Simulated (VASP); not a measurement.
# Ca2Si (Fm-3m) in VASP: a series of runs

One crystal, Ca2Si, is run at these levels: LDA; tasks: single point, relaxation of cell and atoms.

Program: VASP 6.6.1. These are calculated values, not measurements. Logs are shortened: lines on timing, memory, paths and dates and some standing lists are left out, and cuts for length are marked.

### 1 The crystal as given

Symmetry: Fm-3m, No. 225, cubic system. The conventional cell has a = 7.003 Å, b = 7.003 Å, c = 7.003 Å, α = 90.00°, β = 90.00°, γ = 90.00°. Around Ca (site symmetry -43m) lie 4 Si at 3.03 Å. Si (site symmetry m-3m) is surrounded by 8 Ca at 3.03 Å.

The cell comes from a database or a generator and needn't be the stable form of this composition.

### 2 Single point, LDA

INCAR

```
PREC = Accurate ; ENCUT = 520
EDIFF = 1E-6 ; ISMEAR = 0
SIGMA = 0.02 ; LREAL = False
LASPH = True ; NELM = 80
ALGO = Normal ; ISIF = 2
LWAVE = False ; LCHARG = True
GGA = CA ; LELF = True
LVHAR = True ; NBANDS = 19
```

KPOINTS

```
regular mesh
0
Gamma
  8 8 8
```

POSCAR

```
Ca2Si
1.0
    0.0000000000      3.5017259204      3.5017259204
    3.5017259204      0.0000000000      3.5017259204
    3.5017259204      3.5017259204      0.0000000000
Ca Si
2 1
Direct
    0.7500000000      0.7500000000      0.7500000000
    0.2500000000      0.2500000000      0.2500000000
    0.0000000000      0.0000000000      0.0000000000
```

Potentials or basis: VASP PAW LDA potentials, release 64 (Ca_sv, Si).

Launch:

```sh
> cat potpaw_LDA.64/Ca_sv/POTCAR potpaw_LDA.64/Si/POTCAR > POTCAR
> mpirun -np 1 vasp_std > vasp.out
```

OUTCAR:

```text
PREC = Accurate
   ENCUT = 520
   EDIFF = 1E-6
   ISMEAR = 0
   LREAL = False
   LASPH = True
   NELM = 80
   ISIF = 2
   GGA = CA

 ion  position               nearest neighbor table
   1  0.750  0.750  0.750-   3 3.03   3 3.03   3 3.03   3 3.03
   2  0.250  0.250  0.250-   3 3.03   3 3.03   3 3.03   3 3.03
   3  0.000  0.000  0.000-   1 3.03   1 3.03   1 3.03   1 3.03   2 3.03   2 3.03   2 3.03   2 3.03

  LATTYP: Found a face centered cubic cell.
 ALAT       =     7.0034518408

  Lattice vectors:

 A1 = (   0.0000000000,   3.5017259204,   3.5017259204)
 A2 = (   3.5017259204,   0.0000000000,   3.5017259204)
 A3 = (   3.5017259204,   3.5017259204,   0.0000000000)

Analysis of symmetry for initial positions (statically):
=====================================================================
 Subroutine PRICEL returns:
 Original cell was already a primitive cell.

 Routine SETGRP: Setting up the symmetry group for a
 face centered cubic supercell.

 Subroutine GETGRP returns: Found 48 space group operations
 (whereof 48 operations were pure point group operations)
 out of a pool of 48 trial point group operations.

The static configuration has the point symmetry O_h .

Analysis of symmetry for dynamics (positions and initial velocities):
=====================================================================
 Subroutine PRICEL returns:
 Original cell was already a primitive cell.

 Routine SETGRP: Setting up the symmetry group for a
 face centered cubic supercell.

 Subroutine GETGRP returns: Found 48 space group operations
 (whereof 48 operations were pure point group operations)
 out of a pool of 48 trial point group operations.

The dynamic configuration has the point symmetry O_h .

 Subroutine INISYM returns: Found 48 space group operations
 (whereof 48 operations are pure point group operations),
 and found     1 'primitive' translations

----------------------------------------------------------------------------------------

                                     Primitive cell

  volume of cell :      85.8769

  direct lattice vectors                    reciprocal lattice vectors
     0.000000000  3.501725920  3.501725920    -0.142786732  0.142786732  0.142786732
     3.501725920  0.000000000  3.501725920     0.142786732 -0.142786732  0.142786732
     3.501725920  3.501725920  0.000000000     0.142786732  0.142786732 -0.142786732

  length of vectors
[... 79 lines left out ...]
   LNONCOLLINEAR =      F non collinear calculations
   LSORBIT =      F    spin-orbit coupling
   LASPH  =      T    aspherical Exc in radial PAW
   ENCUT  =  520.0 eV  38.22 Ry    6.18 a.u.   9.21  9.21  9.21*2*pi/ulx,y,z
   NELM   =     80;   NELMIN=  2; NELMDL= -5     # of ELM steps
   EDIFF  = 0.1E-05   stopping-criterion for ELM
   LREAL  =      F    real-space projection
   EDIFFG = 0.1E-04   stopping-criterion for IOM
   NSW    =      0    number of steps for IOM
   IBRION =     -1    ionic relax: 0-MD 1-quasi-New 2-CG
   NFREE  =      0    steps in history (QN), initial steepest desc. (CG)
   ISIF   =      2    stress and relaxation
   ISYM   =      2    0-nonsym 1-usesym 2-fastsym
   POTIM  = 0.5000    time-step for ionic-motion
   TEBEG  =    0.0;   TEEND  =   0.0 temperature during run
   PSTRESS=    0.0 pullay stress
   NELECT =      24.0000    total number of electrons
   NUPDOWN=      -1.0000    fix difference up-down
   EMIN   =  10.00;   EMAX   =-10.00  energy-range for DOS
   EFERMI =   0.00;   METHOD = LEGACY
   ISMEAR =     0;   SIGMA  =   0.02  broadening in eV -4-tet -1-fermi 0-gaus
   EFERMI_NEDOS =   21; number of points for ismear=-14 and -15
   IALGO  =     38    algorithm
   IMIX   =      4    mixing-type and parameters
     AMIX     =   0.40;   BMIX     =  1.00
     AMIX_MAG =   1.60;   BMIX_MAG =  1.00
  volume/ion in A,a.u.               =      28.63       193.18
  Fermi-wavevector in a.u.,A,eV,Ry     =   1.070335  2.022640 15.587068  1.145617
  Thomas-Fermi vector in A             =   2.206042
   LORBIT       =      0    0 simple, 1 ext, 2 COOP (PROOUT), +10 PAW based schemes
   GGA     = CA    functional components
   LHFCALC =     F    Hartree Fock is set to
   AEXX    =    0.0000 exact exchange contribution
   IVDW    =     0    specifies the selected vdW correction
   LEPSILON=     F    determine dielectric tensor
   LRPA    =     F    only Hartree local field effects (RPA)
 non-spin polarized calculation
 Gauss-broadening in eV      SIGMA  =   0.02
  energy-cutoff  :      520.00
  volume of cell :       85.88
 maximum number of plane-waves:      2332
 NGX is ok and might be reduce to    40
   NGX = 19   NGY = 19   NGZ = 19

 number of electron      24.0000002 magnetization

 Free energy of the ion-electron system (eV)
  ---------------------------------------------------
  ext. energy  EPLUGINS =         0.00000000
  ---------------------------------------------------
  free energy    TOTEN  =       -11.83592313 eV

  energy without entropy =      -11.83592313  energy(sigma->0) =      -11.83592313

 E-fermi :   2.6212     XC(G=0):  -8.8938

 val. band max:        2.5120429144   @ k =   0.5000   0.5000   0.0000
 cond. band min:       2.9075315628   @ k =   0.5000   0.5000   0.0000
 fundamental gap:      0.3954886484
 Fermi energy:         2.6211596093

 k-point     1 :       0.0000    0.0000    0.0000
  band No.  band energies     occupation
      1     -37.4950      2.00000
      2     -37.4319      2.00000
      3     -18.8882      2.00000
      4     -18.8882      2.00000
      5     -18.8882      2.00000
      6     -18.7082      2.00000
[... 505 lines left out ...]
      6     -18.8055      2.00000
[... 11 lines left out ...]
     18       6.3482      0.00000
     19       6.8489      0.00000

 [... further k-points ...]
[... 5 lines left out ...]
  --------------------------------------------------------------------------------------
  -------------------------------------------------------------------------------------
  Total        0.0517902      0.0517902      0.0517902      0.0000000     -0.0000000      0.0000000
  in kB        0.9662330      0.9662330      0.9662330      0.0000000     -0.0000000      0.0000000
  external PRESSURE =       0.9662330 kB  Pullay stress =       0.0000000 kB

 VOLUME and BASIS-vectors are now :
 -----------------------------------------------------------------------------
  energy-cutoff  :      520.00
  volume of cell :       85.88
      direct lattice vectors                 reciprocal lattice vectors
     0.000000000  3.501725920  3.501725920    -0.142786732  0.142786732  0.142786732
     3.501725920  0.000000000  3.501725920     0.142786732 -0.142786732  0.142786732
     3.501725920  3.501725920  0.000000000     0.142786732  0.142786732 -0.142786732

 POSITION                                       TOTAL-FORCE (eV/Angst)
 -----------------------------------------------------------------------------------
      5.25259      5.25259      5.25259        -0.000000     -0.000000     -0.000000
      1.75086      1.75086      1.75086         0.000000     -0.000000      0.000000
      0.00000      0.00000      0.00000        -0.000000      0.000000      0.000000
 -----------------------------------------------------------------------------------
    total drift:                                0.000000     -0.000000      0.000000

  FREE ENERGIE OF THE ION-ELECTRON SYSTEM (eV)
  ---------------------------------------------------
  free  energy   TOTEN  =       -11.8359231282 eV

  energy  without entropy=      -11.8359231282  energy(sigma->0) =      -11.83592313
```

stdout:

```text
POSCAR found type information on POSCAR CaSi
 POSCAR found :  2 types and       3 ions
 scaLAPACK will be used
 LDA part: xc-table for (Slater(with rela. corr.)+CA(PZ))
 , standard interpolation
 POSCAR, INCAR and KPOINTS ok, starting setup
 FFT: planning ... GRIDC
 FFT: planning ... GRID_SOFT
 FFT: planning ... GRID
 WAVECAR not read
 entering main loop
```

It took 25 s on 1 thread of Intel Xeon 6975P-C (Granite Rapids), shared host; peak memory 0.21 GiB.

What came out:

- Free energy: -11.8359 eV
- Pressure: 0.1 GPa
- Band gap on the k mesh: 0.40 eV, direct

A k mesh can miss the band edges. Expect the measured gap to be larger: semilocal functionals such as LDA lack the derivative discontinuity.

### 3 Single point, LDA

INCAR

```
SYSTEM = Ca2Si
PREC     = Accurate       ! precision mode
ENCUT    = 520            ! plane-wave cutoff, eV
EDIFF    = 1E-6           ! SCF threshold, eV
ISMEAR   = 0              ! smearing method
SIGMA    = 0.05           ! smearing width, eV
LREAL    = .FALSE.        ! projectors in reciprocal space
LASPH    = .TRUE.         ! aspherical terms in the spheres
NELM     = 80             ! most SCF steps
ALGO     = Normal         ! electronic algorithm
ISIF     = 2              ! what is computed and relaxed
LWAVE    = .FALSE.        ! write WAVECAR
LCHARG   = .FALSE.        ! write CHGCAR
NBANDS   = 19             ! bands
```

KPOINTS

```
regular mesh
0
G
  8 8 8
  0 0 0
```

POSCAR is that of step 2.

Potentials or basis: VASP PAW LDA potentials, release 64 (Ca_sv, Si).

Launch:

```sh
> cat potpaw_LDA.64/Ca_sv/POTCAR potpaw_LDA.64/Si/POTCAR > POTCAR
> mpirun -np 1 vasp_std > vasp.out
```

OUTCAR:

```text
SYSTEM = Ca2Si
   PREC = Accurate
   ENCUT = 520
   EDIFF = 1E-6
   ISMEAR = 0
   LREAL = .FALSE.
   LASPH = .TRUE.
   NELM = 80
   ISIF = 2

 ion  position               nearest neighbor table
   1  0.750  0.750  0.750-   3 3.03   3 3.03   3 3.03   3 3.03
   2  0.250  0.250  0.250-   3 3.03   3 3.03   3 3.03   3 3.03
   3  0.000  0.000  0.000-   1 3.03   1 3.03   1 3.03   1 3.03   2 3.03   2 3.03   2 3.03   2 3.03

  LATTYP: Found a face centered cubic cell.
 ALAT       =     7.0034518408

  Lattice vectors:

 A1 = (   0.0000000000,   3.5017259204,   3.5017259204)
[... 714 lines left out ...]
     19       6.8489      0.00000

 [... further k-points ...]
[... 5 lines left out ...]
  --------------------------------------------------------------------------------------
  -------------------------------------------------------------------------------------
  Total        0.0517902      0.0517902      0.0517902     -0.0000000      0.0000000     -0.0000000
  in kB        0.9662335      0.9662335      0.9662335     -0.0000000      0.0000000     -0.0000000
  external PRESSURE =       0.9662335 kB  Pullay stress =       0.0000000 kB

 VOLUME and BASIS-vectors are now :
 -----------------------------------------------------------------------------
  energy-cutoff  :      520.00
  volume of cell :       85.88
      direct lattice vectors                 reciprocal lattice vectors
     0.000000000  3.501725920  3.501725920    -0.142786732  0.142786732  0.142786732
     3.501725920  0.000000000  3.501725920     0.142786732 -0.142786732  0.142786732
     3.501725920  3.501725920  0.000000000     0.142786732  0.142786732 -0.142786732

 POSITION                                       TOTAL-FORCE (eV/Angst)
 -----------------------------------------------------------------------------------
      5.25259      5.25259      5.25259        -0.000000     -0.000000     -0.000000
      1.75086      1.75086      1.75086         0.000000      0.000000      0.000000
      0.00000      0.00000      0.00000        -0.000000     -0.000000     -0.000000
 -----------------------------------------------------------------------------------
    total drift:                                0.000000     -0.000000      0.000000

  FREE ENERGIE OF THE ION-ELECTRON SYSTEM (eV)
  ---------------------------------------------------
  free  energy   TOTEN  =       -11.8359231281 eV

  energy  without entropy=      -11.8359231280  energy(sigma->0) =      -11.83592313
```

It took 25 s on 1 thread of Intel Xeon 6975P-C (Granite Rapids), shared host; peak memory 0.21 GiB.

What came out:

- Free energy: -11.8359 eV
- Pressure: 0.1 GPa
- Band gap on the k mesh: 0.40 eV, direct

A k mesh can miss the band edges. Expect the measured gap to be larger: semilocal functionals such as LDA lack the derivative discontinuity.

### 4 Relaxation of cell and atoms, LDA

This run uses another cell than the first one, of 30.72 Å³/atom, 1.073 times its volume.

INCAR

```
SYSTEM = Ca2Si
PREC = Accurate
ENCUT = 600
EDIFF = 1E-7
ISMEAR = 0
SIGMA = 0.02
LREAL = .FALSE.
LASPH = .TRUE.
NELM = 100
ALGO = Normal
ISIF = 3
LWAVE = .FALSE.
LCHARG = .FALSE.
IBRION = 2
NSW = 100
EDIFFG = -0.005
```

KPOINTS

```
Automatic mesh
0
G
  8 8 8
  0 0 0
```

POSCAR

```
Ca2Si
1.0
    0.0000000000      3.5852328200      3.5852328200
    3.5852328200      0.0000000000      3.5852328200
    3.5852328200      3.5852328200      0.0000000000
Ca Si
2 1
Direct
    0.7500000000      0.7500000000      0.7500000000
    0.2500000000      0.2500000000      0.2500000000
    0.0000000000      0.0000000000      0.0000000000
```

Launch:

```sh
> cat potpaw_LDA.64/Ca_sv/POTCAR potpaw_LDA.64/Si/POTCAR > POTCAR
> mpirun -np 1 vasp_std > vasp.out
```

Wall time 74 s (1 thread of Intel Xeon 6975P-C (Granite Rapids), shared host); peak memory 0.24 GiB.

Results (log left out):

```
Free energy                            : -11.8367 eV
Relaxed volume                         : 28.70 Å³/atom
Relaxed cell                           : a = 4.957 Å, b = 4.957 Å, c = 4.957 Å, α = 60.00°, β = 60.00°, γ = 60.00°
Space group after relaxing (to 0.05 Å) : Fm-3m (No. 225)
Energy gained by relaxing              : 16.6 meV/atom
Ionic steps                            : 3
Pressure after relaxing                : 0.0 GPa
Band gap on the k mesh                 : 0.40 eV, direct
```

The path:
```tsv
step	energy change (eV)	largest force (eV/Å)	pressure (GPa)	volume (Å³)
1	0.0000	0.0000	-2.50	92.17
2	-0.0497	0.0000	0.09	85.92
3	-0.0498	0.0000	0.00	86.11
```

Final structure:
```yaml
crystal:
  lattice:
    - [0.00000, 3.50494, 3.50494]
    - [3.50494, 0.00000, 3.50494]
    - [3.50494, 3.50494, 0.00000]
  atoms:
    - { symbol: Ca, position: [0.75000, 0.75000, 0.75000] }
    - { symbol: Ca, position: [0.25000, 0.25000, 0.25000] }
    - { symbol: Si, position: [0.00000, 0.00000, 0.00000] }
```

Levels at points of the mesh, in eV from the valence-band top:
```
           k point  band 8  band 9  band 10  band 11  band 12  band 13  band 14  band 15  band 16
(0.00, 0.00, 0.00)  -21.23   -6.71    -0.53    -0.53    -0.53     1.70     1.70     1.88     4.98
(0.50, 0.00, 0.00)  -21.32   -5.94    -2.01    -0.14    -0.14     2.36     2.36     2.72     2.98
(0.50, 0.50, 0.00)  -21.18   -5.70    -2.07     0.00     0.00     0.40     1.59     2.51     3.99
```

A k mesh can miss the band edges. Expect the measured gap to be larger: semilocal functionals such as LDA lack the derivative discontinuity.

### 5 The runs side by side

| task | cell | cutoff (eV) | smearing | gap on the mesh (eV) | pressure (GPa) |
| --- | --- | --- | --- | --- | --- |
| single point | Fm-3m, 28.63 Å³/atom | 520 | gaussian 0.02 eV | 0.40 | 0.1 |
| single point | Fm-3m, 28.63 Å³/atom | 520 | gaussian 0.05 eV | 0.40 | 0.1 |
| relaxation of cell and atoms | relaxed | 600 | gaussian 0.02 eV | 0.40 | 0.0 |

Alike in all rows: level LDA; potentials or basis VASP PAW LDA potentials, release 64 (Ca_sv, Si); no spin polarisation; k mesh 8 × 8 × 8.

Absolute energies hang on the potentials; compare differences alone.
